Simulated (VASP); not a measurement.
**CsI: the relaxed cell at several levels of theory**

Which functional gives which lattice for CsI? The starting structure is a measured crystal structure from the Crystallography Open Database.

Main program and level: VASP 6.6.1; Kohn-Sham DFT with plane waves and PAW; PBEsol, LDA, PBE, PBEsol + D3(BJ), r2SCAN, r2SCAN + rVV10, optB86b-vdW and AM05.

## (1) Set-up

Symmetry: Pm-3m, No. 221, cubic system. Conventional cell: a = 4.567 Å, b = 4.567 Å, c = 4.567 Å, α = 90.00°, β = 90.00°, γ = 90.00°. Nearest to Cs lie 8 I at 3.95 Å. Nearest to I lie 8 Cs at 3.95 Å. Farther neighbours and most contacts between anions are not listed.

As a file:

```
Cs I
1.0
     4.56670    0.00000    0.00000
     0.00000    4.56670    0.00000
     0.00000    0.00000    4.56670
Cs I
1 1
Direct
  0.00000 0.00000 0.00000
  0.50000 0.50000 0.50000
```

## (2) Relaxation with PBEsol

PBEsol restores the gradient expansion of exchange and is tuned for the cells of solids. This run starts from the cell of an earlier relaxation, which isn't shown; the restart sets up the plane waves anew.

Contents of INCAR:

```
SYSTEM = CsI
PREC = Accurate
ENCUT = 450
EDIFF = 1E-06
NELM = 100
ISMEAR = 0
SIGMA = 0.03
LREAL = .FALSE.
ALGO = Normal
GGA = PS
NBANDS = 14
LORBIT = 11
LWAVE = .FALSE.
LCHARG = .FALSE.
KPAR = 2
IBRION = 2
NSW = 50
ISIF = 3
EDIFFG = -0.01
```

Contents of POSCAR:

```
CsI
1.0
    4.5142836982      0.0000000000      0.0000000000
    0.0000000000      4.5142836982      0.0000000000
    0.0000000000      0.0000000000      4.5142836982
Cs I
1 1
Direct
    0.0000000000      0.0000000000      0.0000000000
    0.5000000000      0.5000000000      0.5000000000
```

Contents of KPOINTS:

```
Automatic mesh
0
Gamma
6 6 6
0 0 0
```

PAW data sets: Cs_sv and I (PBE family, release 64).

Command:

```console
$ mpirun -np 2 vasp_std
```

What it wrote:

```text
[banner, memory and clock lines left out]
running    2 mpi-ranks, on    1 nodes
 distrk:  each k-point on    1 cores,    2 groups
 distr:  one band on    1 cores,    1 groups

 POSCAR found type information on POSCAR CsI
 POSCAR found :  2 types and       2 ions
|                                                                             |
|               ----> ADVICE to this user running VASP <----                  |
|                                                                             |
|     You enforced a specific xc type in the INCAR file but a different       |
|     [... a line on the potential file left out ...]
|     I HOPE YOU KNOW WHAT YOU ARE DOING!                                     |
|                                                                             |

 LDA part: xc-table for (Slater+PW92), standard interpolation
 POSCAR, INCAR and KPOINTS ok, starting setup
 FFT: planning ... GRIDC
 FFT: planning ... GRID_SOFT
 FFT: planning ... GRID
 WAVECAR not read
 entering main loop
       N       E                     dE             d eps       ncg     rms          rms(c)
DAV:   1     0.808199935737E+02    0.80820E+02   -0.55285E+03   560   0.834E+02
DAV:   2     0.796168961663E+00   -0.80024E+02   -0.73531E+02   800   0.139E+02
DAV:   3    -0.582114632069E+01   -0.66173E+01   -0.65989E+01   734   0.457E+01
DAV:   4    -0.590448374426E+01   -0.83337E-01   -0.83330E-01   710   0.636E+00
DAV:   5    -0.590539145313E+01   -0.90771E-03   -0.90770E-03   740   0.617E-01    0.141E+00
DAV:   6    -0.579629775359E+01    0.10909E+00   -0.90563E-02   668   0.160E+00    0.949E-01
DAV:   7    -0.577261078331E+01    0.23687E-01   -0.83862E-02   674   0.149E+00    0.497E-01
DAV:   8    -0.577484381339E+01   -0.22330E-02   -0.99822E-03   608   0.556E-01    0.731E-02
DAV:   9    -0.577472078063E+01    0.12303E-03   -0.48891E-04   728   0.131E-01    0.458E-02
DAV:  10    -0.577477113229E+01   -0.50352E-04   -0.17101E-04   614   0.647E-02    0.345E-02
DAV:  11    -0.577476396264E+01    0.71696E-05   -0.42965E-05   698   0.313E-02    0.765E-03
DAV:  12    -0.577476402266E+01   -0.60019E-07   -0.35897E-06   638   0.124E-02
   1 F= -.57747640E+01 E0= -.57747640E+01  d E =-.577476E+01
 curvature:   0.00 expect dE= 0.000E+00 dE for cont linesearch  0.000E+00
 trial: gam= 0.00000 g(F)=  0.000E+00 g(S)=  0.396E-06 ort = 0.000E+00 (trialstep = 0.100E+01)
 search vector abs. value=  0.396E-06
 reached required accuracy - stopping structural energy minimisation
```

Run time: 9.4 s. Hardware: 2 MPI ranks of Intel Xeon Platinum 8488C (Sapphire Rapids), shared host; peak memory 0.34 GiB.

The logs omit lines about the potential files and the build; timing stands in the text.

OUTCAR, selected parts (step 2):

```text
ion  position               nearest neighbor table
   1  0.000  0.000  0.000-
   2  0.500  0.500  0.500-

  LATTYP: Found a simple cubic cell.
 ALAT       =     4.5142836982

 Subroutine GETGRP returns: Found 48 space group operations
 (whereof 48 operations were pure point group operations)

The static configuration has the point symmetry O_h .

 Found     20 irreducible k-points:

   k-points           NKPTS =     20   k-points in BZ     NKDIM =     20   number of bands    NBANDS=     14

   dimension x,y,z NGX =    32 NGY =   32 NGZ =   32
   dimension x,y,z NGXF=    64 NGYF=   64 NGZF=   64

   ENCUT  =  450.0 eV  33.07 Ry    5.75 a.u.   7.81  7.81  7.81*2*pi/ulx,y,z

   NELECT =      16.0000    total number of electrons

 k-points in reciprocal lattice and weights: Automatic mesh
   0.00000000  0.00000000  0.00000000       0.005
   0.16666667  0.00000000  0.00000000       0.028
   0.33333333  0.00000000  0.00000000       0.028
   0.50000000  0.00000000  0.00000000       0.014
   0.16666667  0.16666667  0.00000000       0.056
   0.33333333  0.16666667  0.00000000       0.111
   0.50000000  0.16666667  0.00000000       0.056
   0.33333333  0.33333333  0.00000000       0.056
   0.50000000  0.33333333  0.00000000       0.056
[...]
0.50000000  0.50000000  0.33333333       0.028
   0.50000000  0.50000000  0.50000000       0.005

 average (electrostatic) potential at core
       1 -48.8229       2 -92.8576

 E-fermi :   1.0697

 k-point     1 :       0.0000    0.0000    0.0000
  band No.  band energies     occupation
    ...
      4      -6.0905      2.00000
      5      -6.0905      2.00000
      6       0.8235      2.00000
      7       0.8235      2.00000
      8       0.8235      2.00000
      9       4.7228      0.00000
     10       4.9274      0.00000
     11       4.9274      0.00000
     12       8.7235      0.00000
     13       8.7235      0.00000
    ...

 k-point     2 :       0.1667    0.0000    0.0000
  band No.  band energies     occupation
    ...
      4      -6.0719      2.00000
      5      -6.0719      2.00000
      6       0.3035      2.00000
      7       0.7784      2.00000
      8       0.7784      2.00000
      9       5.1004      0.00000
     10       5.3009      0.00000
     11       5.6150      0.00000
     12       8.6325      0.00000
     13       8.6325      0.00000
    ...

 k-point     3 :       0.3333    0.0000    0.0000
  band No.  band energies     occupation
    ...
      4      -6.0339      2.00000
      5      -6.0339      2.00000
      6      -0.4652      2.00000
      7       0.6851      2.00000
      8       0.6851      2.00000
      9       5.5794      0.00000
     10       6.5113      0.00000
     11       7.0110      0.00000
     12       8.3715      0.00000
     13       8.6687      0.00000
    ...

  Total       -0.0023380     -0.0023380     -0.0023380      0.0000000      0.0000000     -0.0000000
  in kB       -0.0407185     -0.0407185     -0.0407185      0.0000000      0.0000000     -0.0000000
  external PRESSURE =      -0.0407185 kB  Pullay stress =       0.0000000 kB

  energy-cutoff  :      450.00
  volume of cell :       92.00
      direct lattice vectors                 reciprocal lattice vectors
     4.514283698  0.000000000  0.000000000     0.221519086  0.000000000  0.000000000
     0.000000000  4.514283698  0.000000000     0.000000000  0.221519086  0.000000000
     0.000000000  0.000000000  4.514283698     0.000000000  0.000000000  0.221519086

 POSITION                                       TOTAL-FORCE (eV/Angst)
 -----------------------------------------------------------------------------------
      0.00000      0.00000      0.00000         0.000000      0.000000      0.000000
      2.25714      2.25714      2.25714         0.000000      0.000000      0.000000
 -----------------------------------------------------------------------------------
    total drift:                                0.000000      0.000000     -0.000000

  FREE ENERGIE OF THE ION-ELECTRON SYSTEM (eV)
  ---------------------------------------------------
  free  energy   TOTEN  =        -5.7747640227 eV

  energy  without entropy=       -5.7747640227  energy(sigma->0) =       -5.77476402

 reached required accuracy - stopping structural energy minimisation

 total charge
# of ion       s       p       d       tot
------------------------------------------
    1        1.849   4.686   0.033   6.568
    2        1.495   2.824   0.002   4.321
--------------------------------------------------
tot          3.344   7.511   0.035  10.890

[... 3 further parts left out ...]
```

The PAW data sets were made with PBE, which is usual practice but a small mismatch for other functionals. The run keeps the 48 symmetry operations of its start, so it cannot find a distortion of lower symmetry.

With PBEsol the relaxed cell holds 45.998 Å³ an atom, -3.40 % against the measured cell, with a = 4.514 Å.

## (3) Relaxation with LDA

LDA, the lowest rung, knows the local density alone. This run starts from the cell of an earlier relaxation, which isn't shown; the restart sets up the plane waves anew.

INCAR: that of step 2 with these lines changed.

```diff
@@ -9,3 +9,3 @@
 ALGO = Normal
-GGA = PS
+GGA = CA
 NBANDS = 14
```

Contents of POSCAR:

```
CsI
1.0
    4.4073153891      0.0000000000      0.0000000000
    0.0000000000      4.4073153891      0.0000000000
    0.0000000000      0.0000000000      4.4073153891
Cs I
1 1
Direct
    0.0000000000      0.0000000000      0.0000000000
    0.5000000000      0.5000000000      0.5000000000
```

KPOINTS is that of step 2.

The projector-augmented-wave data sets are Cs_sv and I (LDA family, release 64).

Command:

```console
$ mpirun -np 2 vasp_std
```

What it wrote:

```text
[banner, memory and clock lines left out]
running    2 mpi-ranks, on    1 nodes
[...]
LDA part: xc-table for (Slater(with rela. corr.)+CA(PZ))
 , standard interpolation
 POSCAR, INCAR and KPOINTS ok, starting setup
[...]
entering main loop
       N       E                     dE             d eps       ncg     rms          rms(c)
DAV:   1     0.790294576053E+02    0.79029E+02   -0.59066E+03   560   0.862E+02
DAV:   2    -0.135730774517E+00   -0.79165E+02   -0.73777E+02   804   0.143E+02
DAV:   3    -0.623766188378E+01   -0.61019E+01   -0.60792E+01   752   0.444E+01
DAV:   4    -0.631805703942E+01   -0.80395E-01   -0.80387E-01   690   0.611E+00
[...]
DAV:  11    -0.618721609088E+01    0.69178E-05   -0.48400E-05   662   0.373E-02    0.447E-03
DAV:  12    -0.618721493349E+01    0.11574E-05   -0.31245E-06   636   0.115E-02    0.126E-03
DAV:  13    -0.618721493060E+01    0.28856E-08   -0.49225E-07   322   0.370E-03
   1 F= -.61872149E+01 E0= -.61872149E+01  d E =-.618721E+01
[...]
reached required accuracy - stopping structural energy minimisation
```

The job ended after 9.6 s (2 MPI ranks; peak memory 0.28 GiB; 14 s of CPU time).

OUTCAR, selected parts (step 3):

```text
  Total        0.0028631      0.0028631      0.0028631     -0.0000000     -0.0000000      0.0000000
  in kB        0.0535825      0.0535825      0.0535825     -0.0000000     -0.0000000      0.0000000
  external PRESSURE =       0.0535825 kB  Pullay stress =       0.0000000 kB

 POSITION                                       TOTAL-FORCE (eV/Angst)
 -----------------------------------------------------------------------------------
      0.00000      0.00000      0.00000         0.000000      0.000000      0.000000
      2.20366      2.20366      2.20366         0.000000      0.000000      0.000000
 -----------------------------------------------------------------------------------
    total drift:                                0.000000     -0.000000     -0.000000

  FREE ENERGIE OF THE ION-ELECTRON SYSTEM (eV)
  ---------------------------------------------------
  free  energy   TOTEN  =        -6.1872149306 eV

  energy  without entropy=       -6.1872149306  energy(sigma->0) =       -6.18721493

[... 2 parts as in an earlier step ...]

[... 2 further parts left out ...]
[key lines of the parts left out:]
E-fermi :   1.5222
```

With LDA the relaxed cell holds 42.805 Å³ an atom, -10.11 % against the measured cell, with a = 4.407 Å. That is -6.94 % from PBEsol.

## (4) Relaxation with PBE

PBE, the usual starting point, adds the gradient of the density. This run starts from the cell of an earlier relaxation, which isn't shown; the restart sets up the plane waves anew.

INCAR: that of step 3 with these lines changed.

```diff
@@ -9,3 +9,3 @@
 ALGO = Normal
-GGA = CA
+GGA = PE
 NBANDS = 14
```

Contents of POSCAR:

```
CsI
1.0
    4.6681935636      0.0000000000      0.0000000000
    0.0000000000      4.6681935636      0.0000000000
    0.0000000000      0.0000000000      4.6681935636
Cs I
1 1
Direct
    0.0000000000      0.0000000000      0.0000000000
    0.5000000000      0.5000000000      0.5000000000
```

KPOINTS is that of step 3.

The projector-augmented-wave data sets are Cs_sv and I (PBE family, release 64).

Command:

```console
$ mpirun -np 2 vasp_std
```

What it wrote:

```text
[banner, memory and clock lines left out]
running    2 mpi-ranks, on    1 nodes
[...]
LDA part: xc-table for (Slater+PW92), standard interpolation
 POSCAR, INCAR and KPOINTS ok, starting setup
[...]
entering main loop
       N       E                     dE             d eps       ncg     rms          rms(c)
DAV:   1     0.840842919244E+02    0.84084E+02   -0.56861E+03   560   0.839E+02
DAV:   2     0.134791060191E+01   -0.82736E+02   -0.77899E+02   806   0.142E+02
DAV:   3    -0.550555023297E+01   -0.68535E+01   -0.68373E+01   782   0.455E+01
DAV:   4    -0.559610509284E+01   -0.90555E-01   -0.90547E-01   672   0.659E+00
[...]
DAV:  11    -0.544286588681E+01    0.31468E-05   -0.12550E-05   668   0.186E-02    0.735E-03
DAV:  12    -0.544286738599E+01   -0.14992E-05   -0.42440E-06   596   0.141E-02    0.212E-03
DAV:  13    -0.544286747328E+01   -0.87290E-07   -0.12277E-07   430   0.233E-03
   1 F= -.54428675E+01 E0= -.54428675E+01  d E =-.544287E+01
[...]
reached required accuracy - stopping structural energy minimisation
```

Run time: 10 s. Hardware: 2 MPI ranks; peak memory 0.35 GiB.

Parts of OUTCAR (step 4):

```text
  Total        0.0087282      0.0087282      0.0087282      0.0000000     -0.0000000      0.0000000
  in kB        0.1374647      0.1374647      0.1374647      0.0000000     -0.0000000      0.0000000
  external PRESSURE =       0.1374647 kB  Pullay stress =       0.0000000 kB

 POSITION                                       TOTAL-FORCE (eV/Angst)
 -----------------------------------------------------------------------------------
      0.00000      0.00000      0.00000         0.000000      0.000000      0.000000
      2.33410      2.33410      2.33410         0.000000      0.000000      0.000000
 -----------------------------------------------------------------------------------
    total drift:                                0.000000      0.000000     -0.000000

  FREE ENERGIE OF THE ION-ELECTRON SYSTEM (eV)
  ---------------------------------------------------
  free  energy   TOTEN  =        -5.4428674733 eV

  energy  without entropy=       -5.4428674733  energy(sigma->0) =       -5.44286747

[... 2 parts as in an earlier step ...]

[... 2 further parts left out ...]
[key lines of the parts left out:]
E-fermi :   0.5655
```

With PBE the relaxed cell holds 50.865 Å³ an atom, +6.82 % against the measured cell, with a = 4.668 Å. That is +10.58 % from PBEsol.

## (5) Relaxation with PBEsol + D3(BJ)

D3 with Becke-Johnson damping keeps a finite attraction at short range. This run starts from the cell of an earlier relaxation, which isn't shown; the restart sets up the plane waves anew.

INCAR: that of step 4 with these lines changed.

```diff
@@ -9,3 +9,4 @@
 ALGO = Normal
-GGA = PE
+GGA = PS
+IVDW = 12
 NBANDS = 14
```

Contents of POSCAR:

```
CsI
1.0
    4.3992182293      0.0000000000      0.0000000000
    0.0000000000      4.3992182293      0.0000000000
    0.0000000000      0.0000000000      4.3992182293
Cs I
1 1
Direct
    0.0000000000      0.0000000000      0.0000000000
    0.5000000000      0.5000000000      0.5000000000
```

KPOINTS is that of step 4.

Command:

```console
$ mpirun -np 2 vasp_std
```

What it wrote:

```text
[banner, memory and clock lines left out]
running    2 mpi-ranks, on    1 nodes
[...]
[... a notice as in an earlier step ...]

 LDA part: xc-table for (Slater+PW92), standard interpolation
 POSCAR, INCAR and KPOINTS ok, starting setup
[...]
entering main loop
       N       E                     dE             d eps       ncg     rms          rms(c)
DAV:   1     0.800562008786E+02    0.80056E+02   -0.58113E+03   560   0.856E+02
DAV:   2     0.517949411410E+00   -0.79538E+02   -0.73461E+02   784   0.140E+02
DAV:   3    -0.579694336062E+01   -0.63149E+01   -0.62915E+01   740   0.447E+01
DAV:   4    -0.587140293052E+01   -0.74460E-01   -0.74452E-01   706   0.608E+00
[...]
DAV:  10    -0.575101879208E+01   -0.43577E-04   -0.22175E-04   668   0.696E-02    0.343E-02
DAV:  11    -0.575100912997E+01    0.96621E-05   -0.61550E-05   662   0.416E-02    0.633E-03
DAV:  12    -0.575100841145E+01    0.71852E-06   -0.36735E-06   638   0.128E-02
   1 F= -.63451337E+01 E0= -.63451337E+01  d E =-.634513E+01
[...]
reached required accuracy - stopping structural energy minimisation
```

Run time: 8.8 s. Hardware: 2 MPI ranks; peak memory 0.34 GiB; 12 s of CPU time.

OUTCAR, selected parts (step 5):

```text
 Edisp (eV)   -0.59413

  Total       0.00939     0.00939     0.00939     0.00000    -0.00000     0.00000
  in kB       0.17677     0.17677     0.17677     0.00000    -0.00000     0.00000
  external pressure =        0.18 kB  Pullay stress =        0.00 kB

 POSITION                                       TOTAL-FORCE (eV/Angst)
 -----------------------------------------------------------------------------------
      0.00000      0.00000      0.00000         0.000000      0.000000      0.000000
      2.19961      2.19961      2.19961         0.000000      0.000000      0.000000
 -----------------------------------------------------------------------------------
    total drift:                                0.000000     -0.000000     -0.000000

  FREE ENERGIE OF THE ION-ELECTRON SYSTEM (eV)
  ---------------------------------------------------
  free  energy   TOTEN  =        -6.3451336729 eV

  energy  without entropy=       -6.3451336729  energy(sigma->0) =       -6.34513367

[... 2 parts as in an earlier step ...]

[... 2 further parts left out ...]
[key lines of the parts left out:]
E-fermi :   1.5887
```

With PBEsol + D3(BJ) the relaxed cell holds 42.569 Å³ an atom, -10.60 % against the measured cell, with a = 4.399 Å. That is -7.45 % from PBEsol.

[end of part 1 of 2]

[Lines on the potential files, build, host, timing and source positions are cut from VASP's logs without a mark.]

[Logs are printed without paths, hosts, clocks, repeated set-up lines and the standing remarks that a program may print on its own settings, such as how far it seeks lower states.]

[Hosts, paths, dates, database ids (printed as entryN), source tags and the programs' standing remarks are cut or masked in the printed files.]
